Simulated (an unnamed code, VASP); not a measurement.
# Cross-check of Hf (Hafnium) between VASP and the unnamed code

Aim: how closely do two programs agree when they are given the same cell, functional and k mesh? The cell is taken from a series of VASP runs on this material, whose earlier steps may have relaxed, scaled or displaced it; both programs get it as it stands.

Program: the unnamed code. Level of theory: plane waves, with VASP 6.6.1 beside it; band structure at PBE. Results are calculated unless marked as measured.

**1. The starting structure**

It takes space group P-1 (No. 2, triclinic). The conventional cell has a = 3.197 Å, b = 3.197 Å, c = 5.058 Å, α = 90.00°, β = 90.00°, γ = 120.00°. Hf has 12 Hf at 3.11 to 3.20 Å nearest.

Structure file:

```cif
data_structure
_symmetry_space_group_name_H-M 'P 1'
_symmetry_Int_Tables_number 1
_cell_length_a 3.1967
_cell_length_b 3.1967
_cell_length_c 5.0578
_cell_angle_alpha 90.000
_cell_angle_beta 90.000
_cell_angle_gamma 120.000
_cell_volume 44.76
loop_
_atom_site_label
_atom_site_type_symbol
_atom_site_fract_x
_atom_site_fract_y
_atom_site_fract_z
_atom_site_occupancy
Hf1 Hf 0.32332 0.66150 0.25114 1
Hf2 Hf 0.66564 0.32858 0.74986 1
```

**2. VASP: band structure, PBE**

With cell and atoms fixed, the geometry can't cause a difference; cores, projectors, grids and the points listed under the comparison can.

Lines of VASP's logs that name or quote its potential files are left out.

INCAR

```
SYSTEM = Hf
PREC = Accurate
ENCUT = 400
EDIFF = 1E-06
NELM = 100
ISMEAR = -1
SIGMA = 0.05
LREAL = .FALSE.
ALGO = Normal
GGA = PE
NBANDS = 22
LASPH = .TRUE.
LORBIT = 11
LWAVE = .FALSE.
LCHARG = .FALSE.
KPAR = 2
```

POSCAR

```
Hf
1.0
    3.1967000000      0.0000000000      0.0000000000
   -1.5983500000      2.7684234083      0.0000000000
    0.0000000000      0.0000000000      5.0578000000
Hf
2
Direct
    0.3233200000      0.6615030000      0.2511400000
    0.6656410000      0.3285800000      0.7498580000
```

KPOINTS

```
Automatic mesh
0
Gamma
14 14 8
0 0 0
```

KPOINTS_OPT

```
Line mode
16
Line-mode
Reciprocal
  0.00000000   0.00000000   0.00000000 GAMMA
  0.50000000   0.00000000   0.00000000 M

  0.50000000   0.00000000   0.00000000 M
  0.33333333   0.33333333   0.00000000 K

  0.33333333   0.33333333   0.00000000 K
  0.00000000   0.00000000   0.00000000 GAMMA

  0.00000000   0.00000000   0.00000000 GAMMA
  0.00000000   0.00000000   0.50000000 A

  0.00000000   0.00000000   0.50000000 A
  0.50000000   0.00000000   0.50000000 L

  0.50000000   0.00000000   0.50000000 L
  0.33333333   0.33333333   0.50000000 H

  0.33333333   0.33333333   0.50000000 H
  0.00000000   0.00000000   0.50000000 A

  0.50000000   0.00000000   0.50000000 L
  0.50000000   0.00000000   0.00000000 M

  0.33333333   0.33333333   0.00000000 K
  0.33333333   0.33333333   0.50000000 H
```

PAW data sets: Hf_pv (PBE family, release 64).

Command:

```
$ mpirun -np 2 vasp_std
```

Numbers of over 12 decimals in the logs are rounded to 6 here.

Output:

```text
[banner, memory and clock lines left out]
running    2 mpi-ranks, on    1 nodes
 distrk:  each k-point on    1 cores,    2 groups
 distr:  one band on    1 cores,    1 groups

 POSCAR found type information on POSCAR Hf
 POSCAR found :  1 types and       2 ions
 LDA part: xc-table for (Slater+PW92), standard interpolation
 POSCAR, INCAR and KPOINTS ok, starting setup
 FFT: planning ... GRIDC
 FFT: planning ... GRID_SOFT
 FFT: planning ... GRID
 WAVECAR not read
 entering main loop
       N       E                     dE             d eps       ncg     rms          rms(c)
DAV:   1     0.544700602338E+02    0.54470E+02   -0.92450E+03 35104   0.708E+02
DAV:   2    -0.184478876974E+02   -0.72918E+02   -0.70027E+02 41730   0.200E+02
DAV:   3    -0.205563116325E+02   -0.21084E+01   -0.20966E+01 43516   0.238E+01
DAV:   4    -0.205695854356E+02   -0.13274E-01   -0.13272E-01 41412   0.229E+00
DAV:   5    -0.205697025061E+02   -0.11707E-03   -0.11707E-03 44314   0.190E-01    0.649E+01
DAV:   6    -0.200459746033E+02    0.52373E+00   -0.36974E-01 41434   0.348E+00    0.385E+01
DAV:   7    -0.198638270423E+02    0.18215E+00   -0.66838E-01 42826   0.441E+00    0.187E+00
DAV:   8    -0.198543485127E+02    0.94785E-02   -0.52960E-02 40342   0.118E+00    0.141E-01
DAV:   9    -0.198545666132E+02   -0.21810E-03   -0.21538E-03 43286   0.248E-01    0.128E-01
DAV:  10    -0.198545466676E+02    0.19946E-04   -0.84635E-05 40692   0.516E-02    0.937E-02
DAV:  11    -0.198545491310E+02   -0.24634E-05   -0.56286E-06 43300   0.139E-02    0.175E-02
DAV:  12    -0.198545494284E+02   -0.29744E-06   -0.34445E-07 28746   0.347E-03
   1 F= -.19854549E+02 E0= -.19849075E+02  d E =-.109496E-01
 Start KPOINTS_OPT (optional k-point list driver)
k-point batch [1-144\144]
       N       E                     dE             ncg
DAV:   1    -0.102604045062E+05   -0.10387E+06     6384
DAV:   2    -0.210953252535E+05   -0.10835E+05     7722
DAV:   3    -0.214273108834E+05   -0.33199E+03     7950
DAV:   4    -0.214297785483E+05   -0.24677E+01     7702
DAV:   5    -0.214298030681E+05   -0.24520E-01     7916
DAV:   6    -0.214298034083E+05   -0.34023E-03     7680
DAV:   7    -0.214298034125E+05   -0.41893E-05     6560
DAV:   8    -0.214298034129E+05   -0.40377E-06     5134
```

From OUTCAR (step 2):

```text
ion  position               nearest neighbor table
   1  0.323  0.662  0.251-   2 3.11   2 3.12   2 3.13   2 3.14   2 3.14   2 3.15
   2  0.666  0.329  0.750-   1 3.11   1 3.12   1 3.13   1 3.14   1 3.14   1 3.15

  LATTYP: Found a hexagonal cell.
 ALAT       =     3.1967000000
 C/A-ratio  =     1.5821941377

 Subroutine GETGRP returns: Found  2 space group operations
 (whereof  1 operations were pure point group operations)

The static configuration has the point symmetry C_1 .
 The point group associated with its full space group is S_2 .

 Found    788 irreducible k-points:

   k-points           NKPTS =    788   k-points in BZ     NKDIM =    788   number of bands    NBANDS=     22

   dimension x,y,z NGX =    24 NGY =   24 NGZ =   36
   dimension x,y,z NGXF=    48 NGYF=   48 NGZF=   72

   ENCUT  =  400.0 eV  29.40 Ry    5.42 a.u.   5.21  5.21  8.25*2*pi/ulx,y,z

   NELECT =      20.0000    total number of electrons

 k-points in reciprocal lattice and weights: Automatic mesh
   0.00000000  0.00000000  0.00000000       0.001
   0.07142857 -0.00000000  0.00000000       0.001
   0.00000000  0.07142857  0.00000000       0.001
  -0.07142857  0.07142857  0.00000000       0.001
   0.14285714 -0.00000000  0.00000000       0.001
   0.00000000  0.14285714  0.00000000       0.001
  -0.14285714  0.14285714  0.00000000       0.001
   0.21428571 -0.00000000  0.00000000       0.001
   0.00000000  0.21428571  0.00000000       0.001
[...]
-0.28571429 -0.35714286  0.50000000       0.001
   0.35714286  0.35714286  0.50000000       0.001

 average (electrostatic) potential at core
       1 -37.3905       2 -37.3905

 E-fermi :   4.9174

 k-point     1 :       0.0000    0.0000    0.0000
  band No.  band energies     occupation
    ...
      4     -25.2930      2.00000
      5     -25.2905      2.00000
      6     -25.2835      2.00000
      7      -2.4637      2.00000
      8       1.2089      2.00000
      9       5.5559      0.00001
     10       6.0801      0.00000
     11       6.1163      0.00000
     12       6.3660      0.00000
     13       6.8923      0.00000
    ...

 k-point     2 :       0.0714   -0.0000    0.0000
  band No.  band energies     occupation
    ...
      4     -25.3141      2.00000
      5     -25.2993      2.00000
      6     -25.2935      2.00000
      7      -2.3090      2.00000
      8       1.3627      2.00000
      9       5.3556      0.00031
     10       5.6800      0.00000
     11       6.2593      0.00000
     12       6.6288      0.00000
     13       6.8268      0.00000
    ...

 k-point     3 :       0.0000    0.0714    0.0000
  band No.  band energies     occupation
    ...
      4     -25.3174      2.00000
      5     -25.2990      2.00000
      6     -25.2902      2.00000
      7      -2.3092      2.00000
      8       1.3617      2.00000
      9       5.3501      0.00035
     10       5.6922      0.00000
     11       6.2432      0.00000
     12       6.6611      0.00000
     13       6.7644      0.00000
    ...

  Total        0.0813398      0.0731461      0.0199813      0.0749044     -0.0001483     -0.0021740
  in kB        2.9115055      2.6182175      0.7152181      2.6811561     -0.0053074     -0.0778162
  external PRESSURE =       2.0816471 kB  Pullay stress =       0.0000000 kB

  energy-cutoff  :      400.00
  volume of cell :       44.76
      direct lattice vectors                 reciprocal lattice vectors
     3.196700000  0.000000000  0.000000000     0.312822598  0.180608211  0.000000000
    -1.598350000  2.768423408  0.000000000     0.000000000  0.361216423  0.000000000
     0.000000000  0.000000000  5.057800000     0.000000000  0.000000000  0.197714421

 POSITION                                       TOTAL-FORCE (eV/Angst)
 -----------------------------------------------------------------------------------
     -0.02376      1.83132      1.27022         0.062345      0.003023     -0.019320
      1.60267      0.90965      3.79263        -0.062345     -0.003023      0.019320
 -----------------------------------------------------------------------------------
    total drift:                                0.000000      0.000001     -0.000005

  FREE ENERGIE OF THE ION-ELECTRON SYSTEM (eV)
  ---------------------------------------------------
  free  energy   TOTEN  =       -19.8545494284 eV

  energy  without entropy=      -19.8435997886  energy(sigma->0) =      -19.84907461

 total charge
# of ion       s       p       d       tot
------------------------------------------
    1        0.394   6.385   1.547   8.325
    2        0.394   6.385   1.547   8.325
--------------------------------------------------
tot          0.787  12.770   3.093  16.650

[... 3 further parts left out ...]
```

Harder data sets than Hf_pv exist (the GW ones), and pressures, volumes and forces can shift noticeably with them.

**3. The unnamed code: band structure, PBE**

The unnamed code runs on its default PAW (the set named soft_2) files.

The same cell, functional, mesh and smearing now go to the unnamed code, which takes its cutoff from its data sets.

input.yaml

```yaml
crystal:
  lattice:
    - [3.1967, 0.0, 0.0]
    - [-1.59835, 2.7684234083, 0.0]
    - [0.0, 0.0, 5.0578]
  atoms:
    - { symbol: Hf, position: [0.32332, 0.661503, 0.25114] }
    - { symbol: Hf, position: [0.665641, 0.32858, 0.749858] }
hamiltonian:
  xc: pbe
  pseudopotentials: { kind: paw }
kpoints:
  mp_grid: { grid: [14, 14, 8] }
  band_path:
    path:
      - [0.0, 0.0, 0.0]
      - [0.13333, 0.0, 0.0]
      - [0.3, 0.0, 0.0]
      - [0.46667, 0.0, 0.0]
      - [0.46667, 0.06667, 0.0]
      - [0.41111, 0.17778, 0.0]
      - [0.35556, 0.28889, 0.0]
      - [0.28889, 0.28889, 0.0]
      - [0.17778, 0.17778, 0.0]
      - [0.06667, 0.06667, 0.0]
      - [0.0, 0.0, 0.03333]
      - [0.0, 0.0, 0.2]
      - [0.0, 0.0, 0.36667]
      - [0.0, 0.0, 0.5]
      - [0.16667, 0.0, 0.5]
      - [0.3, 0.0, 0.5]
      - [0.46667, 0.0, 0.5]
      - [0.46667, 0.06667, 0.5]
      - [0.41111, 0.17778, 0.5]
      - [0.35556, 0.28889, 0.5]
      - [0.28889, 0.28889, 0.5]
      - [0.17778, 0.17778, 0.5]
      - [0.06667, 0.06667, 0.5]
      - [0.5, 0.0, 0.46667]
      - [0.5, 0.0, 0.3]
      - [0.5, 0.0, 0.13333]
      - [0.33333, 0.33333, 0.0]
      - [0.33333, 0.33333, 0.16667]
      - [0.33333, 0.33333, 0.33333]
      - [0.33333, 0.33333, 0.5]
    npoints: 1
scf:
  occupations: { method: fermi_dirac, width: 0.05 }
  n_extra_bands: 7
output:
  forces: true
  stress: true
  eigenvalues: true
  write_density: true
  write_potential: true
  elf: true
  volumetric_format: npy
```

Command:

```
$ dft run input.yaml --threads 2 --pin off --max-ram 4608MiB --backend cpu --events-out ev --progress --plain --runs-dir out
```

Output:

```text
scf.n_extra_bands = 7 over 26 filled bands (N_el = 52.0): the run solves 33 bands
Engine: dft, aarch64-unknown-linux-gnu
Pseudopotentials: kind: paw
Pseudopotential: Hf, paw, valence charge 26, recommended cutoff 420 eV (normal), Hf.paw
Functional definition: PBE
  parameter kappa = 0.804
  parameter beta = 0.066725
  exchange = pbe_x(kappa = kappa, mu = beta*pi^2/3)
  correlation = pbe_c(beta = beta)
Crystal: 2 atoms, lattice volume = 44.761 Å³
Basis set: ecut = 420 eV, 881 PW (Γ), exchange–correlation on 48×48×72 points (8 copies of the dense FFT grid, shifted against one another)
Bands: 33, of which v1, the nominal top of the filled ones, is band 26 counted from 1 (25 counted from 0)
Symmetry: 2 space group operations
Space group: P-1 (ITA 2), of the structure as read, at distance tolerance 3.6e-5 Å
k-points: 788 of 1568
Non-local potential: Hf, projectors of the file, l = 0: 3, l = 1: 2, l = 2: 2, l = 3: 3
PAW form: soft (Blöchl's): semilocal exchange-correlation on the pseudo side does not see the compensation charge
PAW one-centre angular grid: Hf, 590 points (default); XC on 64 Gauss nodes
Initial density: superposition of atomic densities (neutral atoms: chi_scale 0, normalization atom), corrected by the library's trained network
Initial wavefunctions: pseudopotential atomic-orbital guess
Functional: x = pbe(κ = 0.804, μ = 0.219515), c = pbe(β = 0.066725)
SCF iter   1: F=—  HF=-31442.729426 eV  |F-HF|=—  |Δ(HF+E_count)|=         —  Δρ=3.10e-3  dr2=2.20e-3  ethr=1.77e-3  ⟨swp⟩=4.8  Hψ=86855  notcnv=0  defer=71
preconditioner: auto → Kerker (q_TF=auto, 2.797 Å⁻¹)  [metal: Δε(μ)=0.021 eV  Ē_g=18.060 eV  σ=0.050 eV  W_gap=0.10  n_scr=22 (ndim 8)  ℏωp=38.5 eV  f_vac=0.000  D(μ)=1.23/eV (n_scr^D=2)]
SCF iter   2: F=—  HF=-31442.729678 eV  |F-HF|=—  |Δ(HF+E_count)|=   2.51e-4  Δρ=1.95e-3  dr2=9.61e-4  ethr=4.24e-6  ⟨swp⟩=2.1  Hψ=39063  notcnv=0  defer=153
SCF iter   3: F=—  HF=-31442.729875 eV  |F-HF|=—  |Δ(HF+E_count)|=   1.97e-4  Δρ=3.19e-4  dr2=4.14e-5  ethr=1.85e-6  ⟨swp⟩=3.0  Hψ=46063  notcnv=0  defer=153
SCF iter   4: F=—  HF=-31442.729873 eV  |F-HF|=—  |Δ(HF+E_count)|=   2.11e-6  Δρ=1.79e-4  dr2=8.54e-6  ethr=7.96e-8  ⟨swp⟩=2.0  Hψ=45906  notcnv=0  defer=153
SCF iter   5: F=—  HF=-31442.729870 eV  |F-HF|=—  |Δ(HF+E_count)|=   2.34e-6  Δρ=5.40e-5  dr2=7.58e-7  ethr=1.64e-8  ⟨swp⟩=2.0  Hψ=39489  notcnv=0  defer=153
SCF iter   6: F=-31442.729871 eV  HF=-31442.729871 eV  |F-HF|=3.18e-9  |Δ(HF+E_count)|=   3.83e-7  Δρ=1.32e-5  dr2=4.43e-8  ethr=1.92e-10  ⟨swp⟩=9.9  Hψ=203980  notcnv=0
SCF 1 converged in 6 iterations: F = -31442.729871 eV  dr2 = 4.43e-8
  greatest PAW one-centre occupation: 0.998 electrons in one spin orbital (limit 2), on the Hf atom at site 1 (counted from 0), in its partial waves of l = 0
NSCF: frozen V_eff on 30 k-points
SCF converged after 6 iterations
Free energy (F): -31442.729871 eV
Harris-Foulkes:  -31442.729871 eV  (|F-HF|=3.18e-9)
Internal energy: -31442.718911 eV  (E = F + TS)
E sigma→0 (E₀):  -31442.724391 eV
Entropy (-TS):   -0.010960 eV (-5.480 meV/atom)
Fermi energy:    19.898334 eV
--- Per-component energies (eV) ---
  E_band       = 72.001093
  E_kinetic    = 848.472864
  E_local      = -10144.829235  (includes V_loc(G=0)·N_el)
  E_nonlocal   = -2488.676029
  E_hartree    = 4772.927254
  E_xc         = -600.336677
  E_vxc        = -532.529420  (∫ρ·V_xc dr)
  E_paw        = -13855.665402  (= ΣΔE_a)
  E_vpaw       = 2843.720786  (= ΣTr[D̂ρ^β])
  E_aug_tail   = -0.000002  (compensation charges beyond the density's cutoff)
  E_ewald      = -9974.611683
  E_smearing   = -0.010960  (= −TS)
  E_closure    = -0.000000  (closes the sum)
  Σ components = -31442.729871   (vs F -31442.729871, Δ=0.00e0)
--- Forces (eV/Å), atoms counted from 1 ---
  atom   1  Hf     0.06188936     0.00308015    -0.02047741
  atom   2  Hf    -0.06188936    -0.00308015     0.02047741
  max |Σ_I F_I| component: 0.00e0 eV/Å
--- Stress (GPa, compression-positive) ---
        0.761657       0.272082      -0.007802
        0.272082       0.732076      -0.000524
       -0.007802      -0.000524       0.638193
  P = ⅓ Tr σ = 0.7106 GPa (7.106 kbar)
--- Band table (eV; the first three rows and the last of 788) ---
  k-point 0: bands = [... 22 lower, 12.5209, 16.1857, 20.5296, 21.0524, 21.0889, 21.3420, 21.8660, 21.9250, ... 3 higher]
  k-point 1: bands = [... 22 lower, 12.6647, 16.1098, 20.3287, 20.9730, 21.0040, 21.2170, 21.7458, 21.8056, ... 3 higher]
  k-point 2: bands = [... 22 lower, 13.0808, 15.8245, 19.9753, 20.8627, 20.8778, 20.8817, 21.4662, 21.5234, ... 3 higher]
  k-point 787: bands = [... 22 lower, 16.5043, 16.5072, 18.8831, 18.9029, 21.0723, 21.0821, 22.5218, 22.5597, ... 3 higher]
```

Wall time 36 s (2 threads of Arm Neoverse V1, shared host); peak memory 0.95 GiB; 71 s of CPU time.

The column dr2 measures how far the density is from self-consistency, as an energy; F and HF (Harris–Foulkes) agree once it is small.

**4. Side by side**

Known differences besides the potentials themselves: the data sets hold 52 valence electrons in the unnamed code (default PAW (the set named soft_2) files) and 20 in VASP; the cutoff is 420 eV in the unnamed code and 400 eV in VASP. Total energies have different zeros and are not compared.

Both answers:

| quantity | unnamed code | VASP | difference |
| --- | --- | --- | --- |
| pressure (GPa) | 0.71 | 0.21 | +0.50 |

Forces (eV/Å; atoms numbered as in POSCAR):

| atom | unnamed code x, y, z | VASP x, y, z |
| --- | --- | --- |
| Hf1 | 0.062, 0.003, -0.020 | 0.062, 0.003, -0.019 |
| Hf2 | -0.062, -0.003, 0.020 | -0.062, -0.003, 0.019 |

The forces differ by 0.7 meV/Å r.m.s., which is 1.9 % of the r.m.s. force of 0.04 eV/Å (both taken over all components). Levels from 3 eV below to 2 eV above the Fermi level differ by 5 meV r.m.s. and 12 meV at most; each VASP level is matched to the nearest of the unnamed code, which flatters the figure a little.

**5. What came out**

```yaml
r_m_s_difference_of_levels_near_the_fermi_level_band_structure_pbe: 5.4 meV
difference_in_pressure_band_structure_pbe: 0.50 GPa
```

What this shows: The difference in pressure is 0.50 GPa (band structure, PBE), within the 1 GPa picked in this series as the mark of a large difference. Such differences can come from data sets, numerical settings and the points named under the comparisons, not from the functional's error against experiment.

[Lines on the potential files, build, host, timing and source positions are cut from VASP's logs without a mark.]

[Logs are printed without paths, hosts, clocks, repeated set-up lines and the standing remarks that a program may print on its own settings, such as how far it seeks lower states.]

[Hosts, paths, dates, database ids (printed as entryN), source tags and the programs' standing remarks are cut or masked in the printed files.]
